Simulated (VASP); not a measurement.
The cell holds one Fe (bcc) (111) slab, with vacuum along c, ions free to move until forces fall under 0.03 eV/Å, no reconstruction beyond this cell, dipole correction on.

Here is the system:

```xyz
12
Lattice="4.0075 0.0000 0.0000 -2.0037 3.4706 0.0000 0.0000 0.0000 24.6268" Properties=species:S:1:pos:R:3 pbc="T T T"
Fe     0.0000     2.3137     7.9208
Fe     0.0000     0.0000     8.7074
Fe     2.0038     1.1569     9.3687
Fe     0.0000     2.3137    10.2761
Fe    -2.0037     3.4706    11.0933
Fe     2.0038     1.1569    11.9039
Fe     0.0000     2.3137    12.7229
Fe     0.0000     0.0000    13.5334
Fe     2.0038     1.1569    14.3506
Fe     0.0000     2.3137    15.2581
Fe     0.0000     0.0000    15.9193
Fe     2.0038     1.1569    16.7060
```
Starting moments (μB, in the order of the record's atoms Fe Fe Fe Fe Fe Fe Fe Fe Fe Fe Fe Fe): 2.5 2.5 2.5 2.5 2.5 2.5 2.5 2.5 2.5 2.5 2.5 2.5.

Calculation: PBE GGA, VASP's PBE PAW potentials (set 64) (plane waves; VASP). Run with 400 eV cut-off, 8×8×1 Γ-centred mesh, first-order Methfessel-Paxton smearing of 0.10 eV, potentials Fe.

Slab and bulk use different k-meshes, so the surface energy is good to a few per cent at best.

The surface energy comes out as 2.72 J/m^2. The work function is 3.89 eV and the band gap (on the k-mesh) is none (metal, semimetal or under 0.01 eV). The cell moment is 28.40 μB.

Measured: work function 4.81 eV (computed value off by -0.92 eV), as given by Richard Tran et al., Surface Science (2019), arXiv:1902.07811.

The cell is a thin slab with vacuum, built from Fe (bcc): (111) face.
